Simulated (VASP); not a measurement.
# CsAuF3 (Pm-3m) in VASP: notebook

One crystal, CsAuF3, is run at these levels: LDA, PBEsol+D3(BJ), PBEsol; tasks: single point, relaxation of cell and atoms.

All numbers are computed with VASP 6.6.1; they aren't measurements. Logs are shortened: lines on timing, memory, paths and dates and some standing lists are left out, and cuts for length are marked.

## 1. Starting point

It takes space group Pm-3m (No. 221, cubic). Conventional cell: a = 4.405 Å, b = 4.405 Å, c = 4.405 Å, α = 90.00°, β = 90.00°, γ = 90.00°. Cs (site symmetry m-3m) has 12 F at 3.11 Å as nearest neighbours. Au (site symmetry m-3m) is surrounded by 6 F at 2.20 Å. F (site symmetry 4/mmm) has 2 Au at 2.20 Å as nearest neighbours.

The cell comes from a database or a generator and needn't be the stable form of this composition.

## 2. Single point, LDA

The input, INCAR:

```
PREC     = Accurate       # precision mode
ENCUT    = 520            # plane-wave cutoff, eV
EDIFF    = 1E-6           # SCF threshold, eV
ISMEAR   = -1             # smearing method
SIGMA    = 0.1            # smearing width, eV
LREAL    = F              # projectors in reciprocal space
LASPH    = T              # aspherical terms in the spheres
NELM     = 60             # most SCF steps
ALGO     = Normal         # electronic algorithm
ISIF     = 2              # what is computed and relaxed
LWAVE    = F              # write WAVECAR
LCHARG   = T              # write CHGCAR
GGA      = CA             # functional
LELF     = T              # ELF
LVHAR    = T            
NBANDS   = 28             # bands
```

The input, KPOINTS:

```
regular mesh
0
Gamma
  3 3 3
```

The input, POSCAR:

```
CsAuF3
1.0
    4.4050228426      0.0000000000      0.0000000000
    0.0000000000      4.4050228426      0.0000000000
    0.0000000000      0.0000000000      4.4050228426
Cs Au F
1 1 3
Direct
    0.5000000000      0.5000000000      0.5000000000
    0.0000000000      0.0000000000      0.0000000000
    0.0000000000      0.0000000000      0.5000000000
    0.5000000000      0.0000000000      0.0000000000
    0.0000000000      0.5000000000      0.0000000000
```

Potentials or basis: VASP PAW LDA potentials, release 64 (Cs_sv, Au, F).

Command:

```bash
$ cat potpaw_LDA.64/Cs_sv/POTCAR potpaw_LDA.64/Au/POTCAR potpaw_LDA.64/F/POTCAR > POTCAR
$ mpirun -np 1 vasp_std > vasp.out
```

OUTCAR:

```text
PREC = Accurate
   ENCUT = 520
   EDIFF = 1E-6
   ISMEAR = -1
   LREAL = F
   LASPH = T
   NELM = 60
   ISIF = 2
   GGA = CA

 ion  position               nearest neighbor table
   1  0.500  0.500  0.500-
   2  0.000  0.000  0.000-   3 2.20   4 2.20   5 2.20   3 2.20   5 2.20   4 2.20
   3  0.000  0.000  0.500-   2 2.20   2 2.20
   4  0.500  0.000  0.000-   2 2.20   2 2.20
   5  0.000  0.500  0.000-   2 2.20   2 2.20

  LATTYP: Found a simple cubic cell.
 ALAT       =     4.4050228426

  Lattice vectors:

 A1 = (   4.4050228426,   0.0000000000,   0.0000000000)
 A2 = (   0.0000000000,   4.4050228426,   0.0000000000)
 A3 = (   0.0000000000,   0.0000000000,   4.4050228426)

Analysis of symmetry for initial positions (statically):
=====================================================================
 Subroutine PRICEL returns:
 Original cell was already a primitive cell.

 Routine SETGRP: Setting up the symmetry group for a
 simple cubic supercell.

 Subroutine GETGRP returns: Found 48 space group operations
 (whereof 48 operations were pure point group operations)
 out of a pool of 48 trial point group operations.

The static configuration has the point symmetry O_h .

Analysis of symmetry for dynamics (positions and initial velocities):
=====================================================================
 Subroutine PRICEL returns:
 Original cell was already a primitive cell.

 Routine SETGRP: Setting up the symmetry group for a
 simple cubic supercell.

 Subroutine GETGRP returns: Found 48 space group operations
 (whereof 48 operations were pure point group operations)
 out of a pool of 48 trial point group operations.

The dynamic configuration has the point symmetry O_h .

 Subroutine INISYM returns: Found 48 space group operations
 (whereof 48 operations are pure point group operations),
 and found     1 'primitive' translations

----------------------------------------------------------------------------------------

                                     Primitive cell

  volume of cell :      85.4761

  direct lattice vectors                    reciprocal lattice vectors
     4.405022843  0.000000000  0.000000000     0.227013579  0.000000000  0.000000000
     0.000000000  4.405022843  0.000000000     0.000000000  0.227013579  0.000000000
     0.000000000  0.000000000  4.405022843     0.000000000  0.000000000  0.227013579

  length of vectors
     4.405022843  4.405022843  4.405022843     0.227013579  0.227013579  0.227013579

[... 68 lines left out ...]
   NSW    =      0    number of steps for IOM
   IBRION =     -1    ionic relax: 0-MD 1-quasi-New 2-CG
   NFREE  =      0    steps in history (QN), initial steepest desc. (CG)
   ISIF   =      2    stress and relaxation
   ISYM   =      2    0-nonsym 1-usesym 2-fastsym
   POTIM  = 0.5000    time-step for ionic-motion
   TEBEG  =    0.0;   TEEND  =   0.0 temperature during run
   PSTRESS=    0.0 pullay stress
   NELECT =      41.0000    total number of electrons
   NUPDOWN=      -1.0000    fix difference up-down
   EMIN   =  10.00;   EMAX   =-10.00  energy-range for DOS
   EFERMI =   0.00;   METHOD = LEGACY
   ISMEAR =    -1;   SIGMA  =   0.10  broadening in eV -4-tet -1-fermi 0-gaus
   EFERMI_NEDOS =   21; number of points for ismear=-14 and -15
   IALGO  =     38    algorithm
   IMIX   =      4    mixing-type and parameters
     AMIX     =   0.40;   BMIX     =  1.00
     AMIX_MAG =   1.60;   BMIX_MAG =  1.00
  volume/ion in A,a.u.               =      17.10       115.36
  Fermi-wavevector in a.u.,A,eV,Ry     =   1.281508  2.421699 22.344338  1.642262
  Thomas-Fermi vector in A             =   2.413874
   LORBIT       =      0    0 simple, 1 ext, 2 COOP (PROOUT), +10 PAW based schemes
   GGA     = CA    functional components
   LHFCALC =     F    Hartree Fock is set to
   AEXX    =    0.0000 exact exchange contribution
   IVDW    =     0    specifies the selected vdW correction
   LEPSILON=     F    determine dielectric tensor
   LRPA    =     F    only Hartree local field effects (RPA)
 non-spin polarized calculation
  energy-cutoff  :      520.00
  volume of cell :       85.48
 maximum number of plane-waves:      2325
 NGX is ok and might be reduce to    36
   NGX = 17   NGY = 17   NGZ = 17

 number of electron      40.9999956 magnetization

 Free energy of the ion-electron system (eV)
  ---------------------------------------------------
  ext. energy  EPLUGINS =         0.00000000
  ---------------------------------------------------
  free energy    TOTEN  =       -20.67791262 eV

  energy without entropy =      -20.53447960  energy(sigma->0) =      -20.60619611

 E-fermi :   2.3822     XC(G=0): -10.3866

 val. band max:        2.3666972542   @ k =   0.3333   0.3333   0.3333
 cond. band min:       2.3862587506   @ k =   0.3333   0.3333   0.0000
 fundamental gap:      0.0195614964
 Fermi energy:         2.3822311267

 k-point     1 :       0.0000    0.0000    0.0000
  band No.  band energies     occupation
      1     -20.5359      2.00000
      2     -20.1278      2.00000
      3     -20.1278      2.00000
      4     -17.5640      2.00000
      5      -4.9014      2.00000
      6      -4.9014      2.00000
[... 113 lines left out ...]
     27      10.7587      0.00000
     28      11.4252      0.00000

------------------------ aborting loop because EDIFF is reached ----------------------------------------

  FORCE on cell =-STRESS in cart. coord.  units (eV):
  Direction    XX          YY          ZZ          XY          YZ          ZX
  --------------------------------------------------------------------------------------
  -------------------------------------------------------------------------------------
  Total        0.0105553      0.0105553      0.0105553      0.0000000      0.0000000      0.0000000
  in kB        0.1978497      0.1978497      0.1978497      0.0000000      0.0000000      0.0000000
  external PRESSURE =       0.1978497 kB  Pullay stress =       0.0000000 kB

 VOLUME and BASIS-vectors are now :
 -----------------------------------------------------------------------------
  energy-cutoff  :      520.00
  volume of cell :       85.48
      direct lattice vectors                 reciprocal lattice vectors
     4.405022843  0.000000000  0.000000000     0.227013579  0.000000000  0.000000000
     0.000000000  4.405022843  0.000000000     0.000000000  0.227013579  0.000000000
     0.000000000  0.000000000  4.405022843     0.000000000  0.000000000  0.227013579

 POSITION                                       TOTAL-FORCE (eV/Angst)
 -----------------------------------------------------------------------------------
      2.20251      2.20251      2.20251         0.000000      0.000000      0.000000
      0.00000      0.00000      0.00000         0.000000      0.000000      0.000000
      0.00000      0.00000      2.20251         0.000000      0.000000      0.000000
      2.20251      0.00000      0.00000         0.000000      0.000000      0.000000
      0.00000      2.20251      0.00000         0.000000      0.000000      0.000000
 -----------------------------------------------------------------------------------
    total drift:                                0.000000      0.000000     -0.000000

  FREE ENERGIE OF THE ION-ELECTRON SYSTEM (eV)
  ---------------------------------------------------
  free  energy   TOTEN  =       -20.6779126161 eV

  energy  without entropy=      -20.5344796026  energy(sigma->0) =      -20.60619611
```

Run time: 24 s. Hardware: 1 thread of AMD EPYC 7R13, shared host; peak memory 0.14 GiB.

What came out:

```yaml
Free_energy: -20.6779 eV
Pressure: 0.0 GPa
Band_gap_on_the_k_mesh: none (metal or under the smearing width)
```

Caveat: the k mesh is coarse (spacing up to 0.48 Å⁻¹), so the values aren't converged; an odd number of electrons without spin polarisation forces a metal; a magnetic or distorted state may lie lower.

## 3. Single point, PBEsol+D3(BJ)

This run uses another cell than the first one, of 17.61 Å³/atom, 1.030 times its volume.

The input, INCAR:

```
SYSTEM = CsAuF3
ALGO = Normal ; EDIFF = 1E-6
ENCUT = 520 ; GGA = PS
ISIF = 2 ; ISMEAR = -1
IVDW = 12 ; LASPH = .TRUE.
LCHARG = .TRUE. ; LELF = .TRUE.
LREAL = .FALSE. ; LVHAR = .TRUE.
LWAVE = .FALSE. ; NBANDS = 28
NELM = 80 ; PREC = Accurate
SIGMA = 0.1
```

The input, KPOINTS:

```
k-points
0
G
  3 3 3
  0 0 0
```

POSCAR: that of step 2 with these lines changed.

```diff
@@ -2,5 +2,5 @@
 1.0
-    4.4050228426      0.0000000000      0.0000000000
-    0.0000000000      4.4050228426      0.0000000000
-    0.0000000000      0.0000000000      4.4050228426
+    4.4485488270      0.0000000000      0.0000000000
+    0.0000000000      4.4485488270      0.0000000000
+    0.0000000000      0.0000000000      4.4485488270
 Cs Au F
```

Potentials or basis: VASP PAW PBE potentials, release 64 (Cs_sv, Au, F).

Command:

```bash
$ cat potpaw_PBE.64/Cs_sv/POTCAR potpaw_PBE.64/Au/POTCAR potpaw_PBE.64/F/POTCAR > POTCAR
$ mpirun -np 1 vasp_std > vasp.out
```

OUTCAR:

```text
SYSTEM = CsAuF3
   EDIFF = 1E-6
   ENCUT = 520
   GGA = PS
   ISIF = 2
   ISMEAR = -1
   IVDW = 12
   LASPH = .TRUE.
   LREAL = .FALSE.
   NELM = 80
   PREC = Accurate
 IVDW          = 12

 ion  position               nearest neighbor table
   1  0.500  0.500  0.500-
   2  0.000  0.000  0.000-   3 2.22   4 2.22   5 2.22   3 2.22   5 2.22   4 2.22
   3  0.000  0.000  0.500-   2 2.22   2 2.22
   4  0.500  0.000  0.000-   2 2.22   2 2.22
[... 308 lines left out ...]
  FORCE on cell =-STRESS in cart. coord.  units (eV):
  Direction    XX          YY          ZZ          XY          YZ          ZX
  --------------------------------------------------------------------------------------
  -------------------------------------------------------------------------------------
  Total      -0.09774    -0.09774    -0.09774     0.00000    -0.00000     0.00000
  in kB      -1.77881    -1.77881    -1.77881     0.00000    -0.00000     0.00000
  external pressure =       -1.78 kB  Pullay stress =        0.00 kB

 VOLUME and BASIS-vectors are now :
 -----------------------------------------------------------------------------
  energy-cutoff  :      520.00
  volume of cell :       88.03
      direct lattice vectors                 reciprocal lattice vectors
     4.448548827  0.000000000  0.000000000     0.224792407  0.000000000  0.000000000
     0.000000000  4.448548827  0.000000000     0.000000000  0.224792407  0.000000000
     0.000000000  0.000000000  4.448548827     0.000000000  0.000000000  0.224792407

 POSITION                                       TOTAL-FORCE (eV/Angst)
 -----------------------------------------------------------------------------------
      2.22427      2.22427      2.22427         0.000000      0.000000      0.000000
      0.00000      0.00000      0.00000         0.000000      0.000000      0.000000
      0.00000      0.00000      2.22427         0.000000      0.000000      0.000000
      2.22427      0.00000      0.00000         0.000000      0.000000      0.000000
      0.00000      2.22427      0.00000         0.000000      0.000000      0.000000
 -----------------------------------------------------------------------------------
    total drift:                                0.000000      0.000000     -0.000000

  FREE ENERGIE OF THE ION-ELECTRON SYSTEM (eV)
  ---------------------------------------------------
  free  energy   TOTEN  =       -19.6036888033 eV

  energy  without entropy=      -19.4602277198  energy(sigma->0) =      -19.53195826
```

It took 31 s on 1 thread of AMD EPYC 7R13, shared host; peak memory 0.18 GiB.

Results:

| Item | Value |
| --- | --- |
| Free energy | -19.6037 eV |
| Pressure | -0.2 GPa |
| Band gap on the k mesh | none (metal or under the smearing width) |
| Dispersion energy per atom | -0.163 eV |

Caveat: the k mesh is coarse (spacing up to 0.47 Å⁻¹), so the values aren't converged; the PAW data sets were made with another functional, which shifts forces and pressure a little; an odd number of electrons without spin polarisation forces a metal; a magnetic or distorted state may lie lower; pairwise dispersion overbinds metals, which lowers pressure and volume.

## 4. Single point, PBEsol

This run uses another cell than the first one, of 18.01 Å³/atom, 1.053 times its volume.

The input, INCAR:

```
SYSTEM = CsAuF3
PREC = Accurate
ENCUT = 520
EDIFF = 1E-7
ISMEAR = -1
SIGMA = 0.1
LREAL = .FALSE.
LASPH = .TRUE.
NELM = 100
ALGO = Normal
ISIF = 2
LWAVE = .FALSE.
LCHARG = .FALSE.
GGA = PS
NBANDS = 28
```

The input, KPOINTS:

```
regular mesh
0
G
  3 3 3
  0 0 0
```

POSCAR: that of step 3 with these lines changed.

```diff
@@ -2,5 +2,5 @@
 1.0
-    4.4485488270      0.0000000000      0.0000000000
-    0.0000000000      4.4485488270      0.0000000000
-    0.0000000000      0.0000000000      4.4485488270
+    4.4820427283      0.0000000000      0.0000000000
+    0.0000000000      4.4820427283      0.0000000000
+    0.0000000000      0.0000000000      4.4820427283
 Cs Au F
```

Command:

```bash
$ cat potpaw_PBE.64/Cs_sv/POTCAR potpaw_PBE.64/Au/POTCAR potpaw_PBE.64/F/POTCAR > POTCAR
$ mpirun -np 1 vasp_std > vasp.out
```

It took 29 s on 1 thread of AMD EPYC 7R13, shared host; peak memory 0.18 GiB.

The run converged. Its results:

* Free energy: -18.7996 eV
* Pressure: -0.2 GPa
* Band gap on the k mesh: none (metal or under the smearing width)

Levels at points of the mesh, in eV from the Fermi level:
```
           k point  band 19  band 20  band 21  band 22  band 23  band 24
(0.00, 0.00, 0.00)    -3.05    -2.44    -2.44     0.75     5.59     5.59
```

Caveat: the k mesh is coarse (spacing up to 0.47 Å⁻¹), so the values aren't converged; the PAW data sets were made with another functional, which shifts forces and pressure a little; an odd number of electrons without spin polarisation forces a metal; a magnetic or distorted state may lie lower.

## 5. Relaxation of cell and atoms, LDA

This run uses another cell than the first one, of 19.06 Å³/atom, 1.115 times its volume.

The input, INCAR:

```
ALGO = Normal
EDIFF = 1E-6
EDIFFG = -0.01
ENCUT = 600
GGA = CA
IBRION = 2
ISIF = 3
ISMEAR = -1
LASPH = True
LCHARG = False
LREAL = False
LWAVE = False
NELM = 60
NSW = 80
PREC = Accurate
SIGMA = 0.1
```

The input, KPOINTS:

```
k-points
0
Gamma
  3 3 3
```

POSCAR: that of step 4 with these lines changed.

```diff
@@ -2,5 +2,5 @@
 1.0
-    4.4820427283      0.0000000000      0.0000000000
-    0.0000000000      4.4820427283      0.0000000000
-    0.0000000000      0.0000000000      4.4820427283
+    4.5676770000      0.0000000000      0.0000000000
+    0.0000000000      4.5676770000      0.0000000000
+    0.0000000000      0.0000000000      4.5676770000
 Cs Au F
```

Potentials or basis: VASP PAW LDA potentials, release 64 (Cs_sv, Au, F).

Command:

```bash
$ cat potpaw_LDA.64/Cs_sv/POTCAR potpaw_LDA.64/Au/POTCAR potpaw_LDA.64/F/POTCAR > POTCAR
$ mpirun -np 1 vasp_std > vasp.out
```

Run time: 45 s. Hardware: 1 thread of AMD EPYC 7R13, shared host; peak memory 0.16 GiB.

It converged, with:

* Free energy: -20.7026 eV
* Relaxed volume: 17.07 Å³/atom
* Relaxed cell: a = 4.403 Å, b = 4.403 Å, c = 4.403 Å, α = 90.00°, β = 90.00°, γ = 90.00°
* Space group after relaxing (to 0.05 Å): Pm-3m (No. 221)
* Energy gained by relaxing: 46.5 meV/atom
* Ionic steps: 3
* Pressure after relaxing: 0.0 GPa
* Band gap on the k mesh: none (metal or under the smearing width)

The path:
```
step  energy change (eV)  largest force (eV/Å)  pressure (GPa)  volume (Å³)
   1              0.0000                0.0000           -6.68        95.30
   2             -0.2312                0.0000            0.59        84.75
   3             -0.2324                0.0000            0.04        85.35
```

Final structure:
```xyz
5
Lattice="4.4029 0.0000 0.0000 0.0000 4.4029 0.0000 0.0000 0.0000 4.4029" Properties=species:S:1:pos:R:3 pbc="T T T"
Cs    2.2014    2.2014    2.2014
Au    0.0000    0.0000    0.0000
F     0.0000    0.0000    2.2014
F     2.2014    0.0000    0.0000
F     0.0000    2.2014    0.0000
```

Levels at points of the mesh, in eV from the Fermi level:
```
           k point  band 19  band 20  band 21  band 22  band 23  band 24
(0.00, 0.00, 0.00)    -3.29    -2.58    -2.58     0.73     5.20     5.20
```

Caveat: the k mesh is coarse (spacing up to 0.46 Å⁻¹), so the values aren't converged; an odd number of electrons without spin polarisation forces a metal; a magnetic or distorted state may lie lower.

## 6. Summary

| task | level | potentials or basis | cell | cutoff (eV) | gap on the mesh (eV) | pressure (GPa) |
| --- | --- | --- | --- | --- | --- | --- |
| single point | LDA | VASP PAW LDA potentials, release 64 (Cs_sv, Au, F) | Pm-3m, 17.1 Å³/atom | 520 | none | 0.0 |
| single point | PBEsol+D3(BJ) | VASP PAW PBE potentials, release 64 (Cs_sv, Au, F) | Pm-3m, 17.61 Å³/atom | 520 | none | -0.2 |
| single point | PBEsol | VASP PAW PBE potentials, release 64 (Cs_sv, Au, F) | Pm-3m, 18.01 Å³/atom | 520 | none | -0.2 |
| relaxation of cell and atoms | LDA | VASP PAW LDA potentials, release 64 (Cs_sv, Au, F) | relaxed | 600 | none | 0.0 |

Alike in all rows: no spin polarisation; k mesh 3 × 3 × 3; smearing fermi-dirac 0.1 eV; the mesh is coarse, so values aren't converged.

Caveats: all runs use coarse meshes; an odd number of electrons without spin polarisation forces a metal; a magnetic or distorted state may lie lower; the PAW data sets were made with another functional, which shifts forces and pressure a little (some runs); pairwise dispersion overbinds metals, which lowers pressure and volume (some runs).

Total energies depend on the potentials used, so only differences within one code and one set of settings carry meaning.
